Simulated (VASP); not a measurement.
# Li8Nb8HO23 (a cell with a defect) in VASP: notebook, part 2 of 2

VASP 6.6.1.

**3. Single point, PBE, collinear spin**

File INCAR:

```
SYSTEM = Li8Nb8HO23
PREC = Accurate ; ENCUT = 520
EDIFF = 1E-6 ; ISMEAR = 0
SIGMA = 0.01 ; LREAL = Auto
LASPH = .True. ; NELM = 150
ALGO = Normal ; ISIF = 2
LWAVE = .False. ; LCHARG = .True.
ISPIN = 2 ; MAGMOM = 0 0 0 0 0 0 0 0 0.1 0.05 0.1 0.1 0.08 0.35 0.18 0.07 -0.01 0 0 0 0 0 0 0 0.02 0 -0.01 0 -0.01 -0.01 -0.01 -0.01 -0.01 0 0 0 0 0 0 0
LORBIT = 11 ; NUPDOWN = 2.0
LMAXMIX = 4 ; GGA = PE
LELF = .True. ; LVHAR = .True.
NBANDS = 164 ; NELECT = 268.0
```

File KPOINTS:

```
Automatic mesh
0
Gamma
  1 1 1
  0.25 0.25 0.25
```

File POSCAR:

```
Li8Nb8HO23
1.0
    2.5949501400      1.4981951600      4.6722232500
   -5.1899002700      2.9963903200      9.3444465000
    0.0000000000     -5.9927806400      9.3444465000
Li Nb O H
8 8 23 1
Direct
    0.7307652768      0.3460464292      0.3585433062
    0.2095798297      0.1199868170      0.1088665983
    0.7259386955      0.3559614825      0.8607984902
    0.2175385185      0.1139874830      0.6132382293
    0.7295660075      0.8625986965      0.3663864494
    0.2181622870      0.6090000933      0.1128986730
    0.7216490931      0.8568666841      0.8607161836
    0.2069934540      0.6116053994      0.6158586334
    0.9926060338      0.5025246058      0.5043958855
    0.5017716758      0.2510851126      0.2517314663
    0.9950873838      0.5062024594      1.0034298379
    0.5057521333      0.2503644001      0.7560445347
    0.9961255822      1.0041027058      0.5051890672
    0.5051644210      0.7673135911      0.2480632698
    1.0097186885      1.0001610584      1.0038921297
    0.5035327433      0.7493946448      0.7535818517
    0.2885359177      0.3256809554      0.4408423751
    0.6396343481      0.4442559561      0.1377797875
    0.8919640255      0.1397797501      0.3199188754
    0.3947643616      0.0691776058      0.3894700437
    0.7772907029      0.1952867634      0.0711474505
    0.1408781915      0.3851751123      0.1957594608
    0.2728408743      0.3230795387      0.9410909364
    0.6334712358      0.4505157270      0.6349689293
    0.8882618292      0.1473595655      0.8164185929
    0.3905726234      0.0699887094      0.8851870206
    0.7846660595      0.1913046236      0.5707712635
    0.1541856233      0.3926501630      0.6856316917
    0.2732699761      0.8211713565      0.4426265706
    0.6337891869      0.9509246247      0.1315999731
    0.8865547220      0.6353198992      0.3206014781
    0.7718259499      0.6873820783      0.0762839992
    0.1339520312      0.8885737813      0.1919157016
    0.2723160025      0.8218778234      0.9400531203
    0.6396797847      0.9447726953      0.6370770126
    0.8860209424      0.6413896266      0.8195110431
    0.3927818591      0.5681495179      0.8881597341
    0.7890426992      0.6933599121      0.5675993053
    0.1444143616      0.8835273739      0.6936033853
    0.3841045934      0.5743822089      0.3848404785
```

Potentials or basis: VASP PAW PBE potentials, release 64 (Li_sv, Nb_sv, O, H).

Started as:

```
$ cat potpaw_PBE.64/Li_sv/POTCAR potpaw_PBE.64/Nb_sv/POTCAR potpaw_PBE.64/O/POTCAR potpaw_PBE.64/H/POTCAR > POTCAR
$ mpirun -np 1 vasp_std > vasp.out
```

OUTCAR:

```text
SYSTEM = Li8Nb8HO23
   PREC = Accurate
   ENCUT = 520
   EDIFF = 1E-6
   ISMEAR = 0
   LREAL = Auto
   LASPH = .True.
   NELM = 150
   ISIF = 2
   ISPIN = 2
   LORBIT = 11
   NUPDOWN = 2.0
   GGA = PE
   NELECT = 268.0

 ion  position               nearest neighbor table
   1  0.731  0.346  0.359-  22 2.06  27 2.06  19 2.14  17 2.19  18 2.28
   2  0.210  0.120  0.109-  23 2.03  19 2.03  30 2.07  21 2.26
   3  0.726  0.356  0.861-  21 2.05  37 2.08  28 2.14  25 2.20
   4  0.218  0.114  0.613-  25 2.03  35 2.07  17 2.11
   5  0.730  0.863  0.366-  38 2.01  33 2.02  20 2.03
   6  0.218  0.609  0.113-  31 2.04  18 2.06  34 2.10
   7  0.722  0.857  0.861-  39 2.07  26 2.08  32 2.11  36 2.25
   8  0.207  0.612  0.616-  36 2.01  24 2.05  29 2.09  38 2.23  28 2.24
   9  0.993  0.503  0.504-  24 1.87  31 1.92  17 1.92  38 2.08  28 2.09
  10  0.502  0.251  0.252-  22 1.90  20 1.90  21 1.90  18 2.12  17 2.13  19 2.14
  11  0.995  0.506  0.003-  18 1.91  36 1.93  23 1.96  32 2.03  22 2.12  37 2.13
  12  0.506  0.250  0.756-  26 1.91  28 1.94  27 1.96  23 2.06  25 2.07  24 2.14
  13  0.996  0.004  0.505-  35 1.90  19 1.92  29 1.96  27 2.05  39 2.10  20 2.15
  14  0.505  0.767  0.248-  33 1.96  32 1.97  30 1.99  29 2.03  31 2.09
  15  0.010  0.000  0.004-  34 1.93  30 1.93  25 1.99  33 2.03  26 2.09  21 2.12
  16  0.504  0.749  0.754-  37 1.91  39 1.92  38 1.95  34 2.07  36 2.09  35 2.13
  17  0.289  0.326  0.441-   9 1.92   4 2.11  10 2.13   1 2.19
[... 7 lines left out ...]
  25  0.888  0.147  0.816-  15 1.99   4 2.03  12 2.07   3 2.20
  26  0.391  0.070  0.885-  12 1.91   7 2.08  15 2.09
  27  0.785  0.191  0.571-  12 1.96  13 2.05   1 2.06
  28  0.154  0.393  0.686-  12 1.94   9 2.09   3 2.14   8 2.24
  29  0.273  0.821  0.443-  13 1.96  14 2.03   8 2.09
  30  0.634  0.951  0.132-  15 1.93  14 1.99   2 2.07
  31  0.887  0.635  0.321-   9 1.92   6 2.04  14 2.09
  32  0.772  0.687  0.076-  14 1.97  11 2.03   7 2.11
  33  0.134  0.889  0.192-  14 1.96   5 2.02  15 2.03
  34  0.272  0.822  0.940-  15 1.93  16 2.07   6 2.10
  35  0.640  0.945  0.637-  13 1.90   4 2.07  16 2.13
  36  0.886  0.641  0.820-  11 1.93   8 2.01  16 2.09   7 2.25
  37  0.393  0.568  0.888-  16 1.91   3 2.08  11 2.13
  38  0.789  0.693  0.568-  16 1.95   5 2.01   9 2.08   8 2.23
  39  0.144  0.884  0.694-  16 1.92   7 2.07  13 2.10
  40  0.384  0.574  0.385-

  LATTYP: Found a base centered monoclinic cell.
 ALAT       =    15.1977748256
 B/A-ratio  =     0.6829815986
 C/A-ratio  =     0.3652177898
 COS(beta)  =    -0.0918250328

  Lattice vectors:

 A1 = (   7.7848504100,  -1.4981951600,  -4.6722232500)
 A2 = (   2.5949501400,   7.4909758000,  -4.6722232500)
 A3 = (   2.5949501400,   1.4981951600,   4.6722232500)

Analysis of symmetry for initial positions (statically):
=====================================================================
 Subroutine PRICEL returns:
 Original cell was already a primitive cell.

 Routine SETGRP: Setting up the symmetry group for a
 base centered monoclinic supercell.

 Subroutine GETGRP returns: Found  1 space group operations
 (whereof  1 operations were pure point group operations)
 out of a pool of  4 trial point group operations.

The static configuration has the point symmetry C_1 .

Analysis of symmetry for dynamics (positions and initial velocities):
=====================================================================
 Subroutine PRICEL returns:
 Original cell was already a primitive cell.

 Routine SETGRP: Setting up the symmetry group for a
[... 185 lines left out ...]
   EMIN   =  10.00;   EMAX   =-10.00  energy-range for DOS
   EFERMI =   0.00;   METHOD = LEGACY
   ISMEAR =     0;   SIGMA  =   0.01  broadening in eV -4-tet -1-fermi 0-gaus
   EFERMI_NEDOS =   21; number of points for ismear=-14 and -15
   IALGO  =     38    algorithm
   IMIX   =      4    mixing-type and parameters
     AMIX     =   0.40;   BMIX     =  1.00
     AMIX_MAG =   1.60;   BMIX_MAG =  1.00
  volume/ion in A,a.u.               =      10.90        73.55
  Fermi-wavevector in a.u.,A,eV,Ry     =   1.392010  2.630517 26.363897  1.937692
  Thomas-Fermi vector in A             =   2.515794
   LORBIT       =     11    0 simple, 1 ext, 2 COOP (PROOUT), +10 PAW based schemes
   GGA     = PE    functional components
   LHFCALC =     F    Hartree Fock is set to
   AEXX    =    0.0000 exact exchange contribution
   IVDW    =     0    specifies the selected vdW correction
   LEPSILON=     F    determine dielectric tensor
   LRPA    =     F    only Hartree local field effects (RPA)
 spin polarized calculation
 Gauss-broadening in eV      SIGMA  =   0.01
  energy-cutoff  :      520.00
  volume of cell :      435.95
 maximum number of plane-waves:     11741
 NGX is ok and might be reduce to    42
   NGX = 21   NGY = 41   NGZ = 41

 number of electron     268.0000015 magnetization       2.0000353

 Free energy of the ion-electron system (eV)
  ---------------------------------------------------
  ext. energy  EPLUGINS =         0.00000000
  ---------------------------------------------------
  free energy    TOTEN  =      -307.29962761 eV

  energy without entropy =     -307.29962761  energy(sigma->0) =     -307.29962761

 E-fermi :   3.5386     XC(G=0): -10.6328

 val. band max:        6.5265170983   @ k =   0.2500   0.2500   0.2500
 cond. band min:       6.7581178428   @ k =   0.2500   0.2500   0.2500
 fundamental gap:      0.2316007445
 Fermi energy:         6.7356808822

 spin component 1

 k-point     1 :       0.2500    0.2500    0.2500
  band No.  band energies     occupation
      1     -50.9511      1.00000
      2     -50.9366      1.00000
      3     -50.9210      1.00000
      4     -50.8543      1.00000
      5     -50.8331      1.00000
      6     -50.7882      1.00000
[... 138 lines left out ...]
    145       7.5960      0.00000
    146       7.7326      0.00000
 Fermi energy:         3.5386463240

 spin component 2

 k-point     1 :       0.2500    0.2500    0.2500
  band No.  band energies     occupation
      1     -50.8710      1.00000
      2     -50.8584      1.00000
      3     -50.8186      1.00000
      4     -50.7285      1.00000
      5     -50.7038      1.00000
      6     -50.6587      1.00000
[... 138 lines left out ...]
    145       7.8120      0.00000
    146       7.9227      0.00000
 [bands above 146 left out]

------------------------ aborting loop because EDIFF is reached ----------------------------------------

  FORCE on cell =-STRESS in cart. coord.  units (eV):
  Direction    XX          YY          ZZ          XY          YZ          ZX
  --------------------------------------------------------------------------------------
  -------------------------------------------------------------------------------------
  Total        7.9657436      9.7873859      8.3042729     -0.0838391      1.3793765      0.3289753
  in kB       29.2755236     35.9703829     30.5196791     -0.3081235      5.0694539      1.2090425
  external PRESSURE =      31.9218619 kB  Pullay stress =       0.0000000 kB

 VOLUME and BASIS-vectors are now :
 -----------------------------------------------------------------------------
  energy-cutoff  :      520.00
  volume of cell :      435.95
      direct lattice vectors                 reciprocal lattice vectors
     2.594950140  1.498195160  4.672223250     0.192681930  0.111244964  0.071343623
    -5.189900270  2.996390320  9.344446500    -0.096340965  0.055622482  0.035671811
     0.000000000 -5.992780640  9.344446500     0.000000000 -0.111244964  0.035671811

 POSITION                                       TOTAL-FORCE (eV/Angst)
 -----------------------------------------------------------------------------------
      0.10035     -0.01695      9.99830         0.000174     -0.000691     -0.002066
     -0.07887      0.02111      3.11771         0.001348     -0.002605     -0.005152
      0.03637     -3.00438     14.76170        -0.000156      0.000270     -0.000748
     -0.02708     -3.00754      7.81191        -0.000689      0.002509     -0.004047
     -2.58361      1.48204     14.89288        -0.000300     -0.001410     -0.004215
     -2.59453      1.47507      7.76505        -0.002296      0.002283     -0.004514
[... 32 lines left out ...]
     -4.21067     -1.29286     15.41215        -0.000216      0.011351     -0.009222
     -1.98425     -0.00973     10.75803        -0.007897      0.002845      0.000974
 -----------------------------------------------------------------------------------
    total drift:                               -0.006142      0.007298     -0.014844

  FREE ENERGIE OF THE ION-ELECTRON SYSTEM (eV)
  ---------------------------------------------------
  free  energy   TOTEN  =      -307.2996276074 eV

  energy  without entropy=     -307.2996276074  energy(sigma->0) =     -307.29962761

 total charge

# of ion       s       p       d       tot
------------------------------------------
    1        2.014   0.047   0.000   2.061
    2        2.015   0.048   0.000   2.063
    3        2.013   0.045   0.000   2.058
    4        2.013   0.046   0.000   2.059
    5        2.015   0.048   0.000   2.063
    6        2.013   0.046   0.000   2.059
[... 32 lines left out ...]
   39        1.569   3.502   0.000   5.071
   40        0.560   0.004   0.000   0.564
--------------------------------------------------
tot         70.368 129.910  16.860 217.138

 magnetization (x)

# of ion       s       p       d       tot
------------------------------------------
    1        0.000   0.000   0.000   0.000
    2        0.000   0.000   0.000   0.000
    3       -0.000   0.000   0.000  -0.000
    4        0.000   0.000   0.000   0.000
    5       -0.000   0.000   0.000   0.000
    6       -0.000   0.000   0.000   0.000
[... 32 lines left out ...]
   39       -0.000  -0.002   0.000  -0.002
   40       -0.004   0.001   0.000  -0.003
--------------------------------------------------
tot          0.007  -0.078   1.667   1.596
```

Wall time 8.6 min (1 thread of Intel Xeon Platinum 8375C at 2.90GHz (Ice Lake), shared host); peak memory 0.91 GiB.

Results:

| Quantity | Value |
| --- | --- |
| Free energy | -307.2996 eV |
| Largest force | 0.035 eV/Å |
| Net moment | 2.00 μB per cell |
| Site moments | Li +0.00, -0.00 (each value once); Nb +0.17, +0.09, +0.14, +0.55, +0.28, +0.12 (each value once); O -0.01, -0.00, +0.00, +0.02 (each value once); H -0.00 μB |
| Valence electrons inside the program's atomic spheres | Li 2.06; Nb 10.49, 10.45, 10.42, 10.41, 10.46, 10.43 (each value once); O 5.07, 5.06, 5.08 (each value once); H 0.56 |

Forces in eV/Å, atoms in the order of the input:
```
Li   0.000 -0.001 -0.002
Li   0.001 -0.003 -0.005
Li   0.000  0.000 -0.001
Li  -0.001  0.003 -0.004
Li   0.000 -0.001 -0.004
Li  -0.002  0.002 -0.005
Li   0.000  0.000 -0.003
Li   0.004  0.002 -0.003
Nb   0.007  0.007  0.034
Nb   0.001 -0.004  0.028
Nb   0.009 -0.010  0.015
Nb   0.012  0.003  0.006
Nb   0.019 -0.007  0.018
Nb   0.003 -0.005 -0.003
Nb  -0.006 -0.001  0.028
Nb   0.004 -0.001  0.031
O   -0.007  0.012 -0.010
O    0.013  0.006 -0.006
O   -0.011 -0.007 -0.002
O   -0.017  0.001 -0.007
O    0.009 -0.010 -0.012
O    0.000  0.016 -0.014
O   -0.015  0.011 -0.001
O    0.009 -0.011 -0.011
O   -0.006 -0.010 -0.005
O   -0.013  0.003 -0.002
O   -0.003 -0.014 -0.002
O    0.003  0.007 -0.006
O   -0.012  0.014 -0.005
O    0.017 -0.002 -0.003
O   -0.014 -0.002 -0.007
O   -0.005 -0.013  0.006
O    0.016  0.014  0.006
O   -0.005  0.013 -0.009
O    0.010  0.001 -0.006
O   -0.008 -0.014 -0.008
O   -0.009 -0.003 -0.013
O    0.007 -0.014 -0.006
O    0.000  0.011 -0.009
H   -0.008  0.003  0.001
```

Caveat: the k points lie up to 1.14 Å⁻¹ apart; the cell carries a net charge on a neutralising background, which shifts energy and pressure; the cell is charged against a uniform background, so pressure and absolute levels hang on convention; the cutoff is under 1.25 times the usual one of these potentials, so pressure, stress and relaxed cells hold a basis-set (Pulay) error; the moment is held away from its start; the total moment is fixed, so each spin has its own Fermi level.
